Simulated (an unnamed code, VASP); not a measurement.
# Cross-check of TiS2 between VASP and the unnamed code, part 2 of 2

One calculation is typed for both programs; each brings its own data sets. How far apart do they land? Of the first pair: The structure shown is the start of the unnamed-code relaxation below; VASP solves that cell, so the two are compared at the walk's first step.

VASP 6.6.1 and the unnamed code.

So far: Set-up; the unnamed code: relaxation, PBE with D3(BJ); VASP: single point, PBE with D3(BJ), start cell, pair 1.

### 3. VASP: single point, PBE with D3(BJ), start cell, pair 1 (continued)

Level of this step: PBE with D3(BJ), no spin polarisation; plane waves and PAW (S, Ti_sv) (VASP).

Numbers of over 12 decimals in the logs are rounded to 6 here.

Parts of OUTCAR (step 3):

```text
ion  position               nearest neighbor table
   1  0.333  0.667  0.255-   3 2.44   3 2.44   3 2.44
   2  0.667  0.333  0.745-   3 2.44   3 2.44   3 2.44
   3  0.000  0.000  0.000-   1 2.44   2 2.44   1 2.44   2 2.44   2 2.44   1 2.44

  LATTYP: Found a hexagonal cell.
 ALAT       =     3.4613750000
 C/A-ratio  =     1.5836339605

 Subroutine GETGRP returns: Found 12 space group operations
 (whereof 12 operations were pure point group operations)

The static configuration has the point symmetry D_3d.

 Found    192 irreducible k-points:

   k-points           NKPTS =    192   k-points in BZ     NKDIM =    192   number of bands    NBANDS=     18

   dimension x,y,z NGX =    24 NGY =   24 NGZ =   36
   dimension x,y,z NGXF=    48 NGYF=   48 NGZF=   72

   ENCUT  =  400.0 eV  29.40 Ry    5.42 a.u.   5.64  5.64  8.94*2*pi/ulx,y,z

   NELECT =      24.0000    total number of electrons

 k-points in reciprocal lattice and weights: Automatic mesh
   0.00000000  0.00000000  0.00000000       0.001
   0.06666667  0.00000000  0.00000000       0.003
   0.13333333  0.00000000  0.00000000       0.003
   0.20000000  0.00000000  0.00000000       0.003
   0.26666667  0.00000000  0.00000000       0.003
   0.33333333  0.00000000  0.00000000       0.003
   0.40000000  0.00000000  0.00000000       0.003
   0.46666667  0.00000000  0.00000000       0.003
   0.06666667  0.06666667  0.00000000       0.003
[...]
0.33333333  0.26666667  0.50000000       0.007
   0.33333333  0.33333333  0.50000000       0.001

 average (electrostatic) potential at core
       1 -85.5851       2 -85.5851       3 -76.2919

 E-fermi :   5.6479

 k-point     1 :       0.0000    0.0000    0.0000
  band No.  band energies     occupation
    ...
      7       0.2195      2.00000
      8       2.6802      2.00000
      9       2.6802      2.00000
     10       5.5443      1.75936
     11       5.5443      1.75935
     12       5.8453     -0.04747
     13       6.0101     -0.02801
     14       6.0101     -0.02801
     15       6.5433     -0.00000
     16       8.8730     -0.00000
    ...

 k-point     2 :       0.0667    0.0000    0.0000
  band No.  band energies     occupation
    ...
      7       0.2831      2.00000
      8       2.6033      2.00000
      9       2.6998      2.00000
     10       5.0707      2.00035
     11       5.2655      2.02103
     12       5.8029      0.03301
     13       6.1594     -0.00178
     14       6.2659     -0.00011
     15       6.6203     -0.00000
     16       8.7791     -0.00000
    ...

 k-point     3 :       0.1333    0.0000    0.0000
  band No.  band energies     occupation
    ...
      8       2.4082      2.00000
      9       2.7531      2.00000
     10       4.2329      2.00000
     11       4.8569      2.00000
     12       5.6140      1.28177
     13       6.1814     -0.00106
     14       6.5940     -0.00000
     15       6.8050     -0.00000
     16       8.6950     -0.00000
     17       8.8377     -0.00000
    ...

 Edisp (eV)   -1.16547

  Total      -1.96094    -1.96094    -0.49233    -0.00000     0.00000     0.00000
  in kB     -55.23870   -55.23871   -13.86882    -0.00001     0.00000     0.00000
  external pressure =      -41.45 kB  Pullay stress =        0.00 kB

  energy-cutoff  :      400.00
  volume of cell :       56.88
      direct lattice vectors                 reciprocal lattice vectors
     3.461375000  0.000000000  0.000000000     0.288902532  0.166797888  0.000000000
    -1.730687000  2.997639000  0.000000000     0.000000000  0.333595873  0.000000000
     0.000000000  0.000000000  5.481551000     0.000000000  0.000000000  0.182430119

 POSITION                                       TOTAL-FORCE (eV/Angst)
 -----------------------------------------------------------------------------------
     -0.00000      1.99843      1.40020        -0.000000      0.000000     -0.149956
      1.73069      0.99921      4.08135         0.000000     -0.000000      0.149956
      0.00000      0.00000      0.00000        -0.000000      0.000000      0.000000
 -----------------------------------------------------------------------------------
    total drift:                                0.000490     -0.000000     -0.000000

  FREE ENERGIE OF THE ION-ELECTRON SYSTEM (eV)
  ---------------------------------------------------
  free  energy   TOTEN  =       -21.0481527817 eV

  energy  without entropy=      -21.0518372312  energy(sigma->0) =      -21.04938093

 total charge
# of ion       s       p       d       tot
------------------------------------------
    1        1.355   2.369   0.000   3.724
    2        1.355   2.369   0.000   3.724
    3        2.183   6.183   1.779  10.145
--------------------------------------------------
tot          4.893  10.920   1.779  17.593

[... 3 further parts left out ...]
```

This run has no spin polarisation, so a moment on Ti, if there is one, isn't seen.

### 4. Comparison

Known differences besides the potentials themselves: the cutoff is 420 eV in the unnamed code and 400 eV in VASP. Total energies have different zeros and are not compared.

Forces (eV/Å; atoms numbered as in POSCAR):

| atom | unnamed code x, y, z | VASP x, y, z |
| --- | --- | --- |
| S1 | 0.000, 0.000, -0.163 | 0.000, 0.000, -0.150 |
| S2 | 0.000, 0.000, 0.163 | 0.000, 0.000, 0.150 |
| Ti3 | 0.000, 0.000, 0.000 | 0.000, 0.000, 0.000 |

The forces differ by 6.2 meV/Å r.m.s., which is 8.8 % of the r.m.s. force of 0.071 eV/Å (both taken over all components).

### 5. The unnamed code: relaxation, PBE with D3(BJ)

This run makes the geometry at which the two programs are then compared. The cell compared in this pair holds 56.67 Å³, against 56.88 Å³ for the pair before.

The structure compared here is the end of the unnamed-code relaxation.

This is the run of step 2 again, met here at its other cell.

### 6. VASP: single point, PBE with D3(BJ), cell relaxed in part, pair 2

The same cell, functional, mesh and smearing now go to VASP, with its own data sets.

INCAR reads:

```
SYSTEM = TiS2
PREC = Accurate
ENCUT = 500
EDIFF = 1E-06
NELM = 120
ISMEAR = 1
SIGMA = 0.2
LREAL = .FALSE.
ALGO = Normal
GGA = PE
IVDW = 12
NBANDS = 18
LASPH = .TRUE.
LORBIT = 11
LWAVE = .FALSE.
LCHARG = .FALSE.
ISIF = 2
GGA_COMPAT = .FALSE.
KPAR = 2
```

POSCAR reads:

```
TiS2
1.0
    3.4613748720      0.0000000000      0.0000000000
   -1.7306874360      2.9976385712      0.0000000000
    0.0000000000      0.0000000000      5.4615588625
S Ti
2 1
Direct
    0.3333333333      0.6666666667      0.2538431918
    0.6666666667      0.3333333333      0.7461568082
    0.0000000000      0.0000000000      0.0000000000
```

KPOINTS reads:

```
Automatic mesh
0
Gamma
15 15 8
0 0 0
```

Potentials, in the order of the species: S and Ti_sv (PBE family, release 64).

Started as:

```sh
> mpirun -np 2 vasp_std
```

Log:

```text
[... set-up lines as in an earlier step ...]
 entering main loop
       N       E                     dE             d eps       ncg     rms          rms(c)
DAV:   1     0.205812219812E+03    0.20581E+03   -0.11461E+04  6912   0.131E+03
DAV:   2    -0.212004675906E+01   -0.20793E+03   -0.20217E+03  7300   0.343E+02
DAV:   3    -0.230233854651E+02   -0.20903E+02   -0.20377E+02  9924   0.103E+02
DAV:   4    -0.237847683706E+02   -0.76138E+00   -0.76014E+00  9176   0.188E+01
[...]
DAV:  13    -0.198849696659E+02   -0.65411E-04   -0.24951E-04  7746   0.127E-01    0.646E-02
DAV:  14    -0.198849292552E+02    0.40411E-04   -0.15149E-04  9692   0.903E-02    0.129E-02
DAV:  15    -0.198849301574E+02   -0.90226E-06   -0.44651E-06  7676   0.175E-02
   1 F= -.21054619E+02 E0= -.21055904E+02  d E =0.385727E-02
```

Parts of OUTCAR (step 6):

```text
 Edisp (eV)   -1.16969

  Total      -1.67429    -1.67429     0.03696     0.00000     0.00000    -0.00000
  in kB     -47.33656   -47.33656     1.04503     0.00000     0.00000    -0.00000
  external pressure =      -31.21 kB  Pullay stress =        0.00 kB

 POSITION                                       TOTAL-FORCE (eV/Angst)
 -----------------------------------------------------------------------------------
     -0.00000      1.99843      1.38638         0.000000      0.000000      0.004494
      1.73069      0.99921      4.07518        -0.000000     -0.000000     -0.004494
      0.00000      0.00000      0.00000        -0.000000      0.000000      0.000000
 -----------------------------------------------------------------------------------
    total drift:                               -0.000000     -0.000000      0.000000

  FREE ENERGIE OF THE ION-ELECTRON SYSTEM (eV)
  ---------------------------------------------------
  free  energy   TOTEN  =       -21.0546186900 eV

  energy  without entropy=      -21.0584759587  energy(sigma->0) =      -21.05590445

[... 1 part as in an earlier step ...]

[... 2 further parts left out ...]
[key lines of the parts left out:]
E-fermi :   5.7010
```

The run ends at a pressure of -3.12 GPa, with forces up to 0.0045 eV/Å.

### 7. Side by side

What differs besides the data sets and the points named for the pairs above, as far as they apply: the cutoff is 420 eV in the unnamed code and 500 eV in VASP; the unnamed code's pressure holds a Pulay correction, VASP's none. Total energies have different zeros and are not compared.

Both answers:

| quantity | unnamed code | VASP | difference |
| --- | --- | --- | --- |
| pressure (GPa) | -3.14 | -3.12 | -0.02 |

The largest component of a force difference here is 4 meV/Å.

### 8. Results

```yaml
r_m_s_force_difference_single_point_pbe_with_d3_bj_start_cell_pair_1: 6.2 meV/Å
difference_in_pressure_single_point_pbe_with_d3_bj_cell_relaxed_in_part_pair_2: -0.020 GPa
```

What this shows: The r.m.s. force difference is 6.2 meV/Å (single point, PBE with D3(BJ), start cell, pair 1), within the 12 meV/Å picked in this series as the mark of a large difference. How closely two codes agree says nothing of how well the functional describes the real material.

[Lines on the potential files, build, host, timing and source positions are cut from VASP's logs without a mark.]

[Logs are printed without paths, hosts, clocks, repeated set-up lines and the standing remarks that a program may print on its own settings, such as how far it seeks lower states.]

[Hosts, paths, dates, database ids (printed as entryN), source tags and the programs' standing remarks are cut or masked in the printed files.]

[VASP runs that did not converge can be left out without a line of their own.]
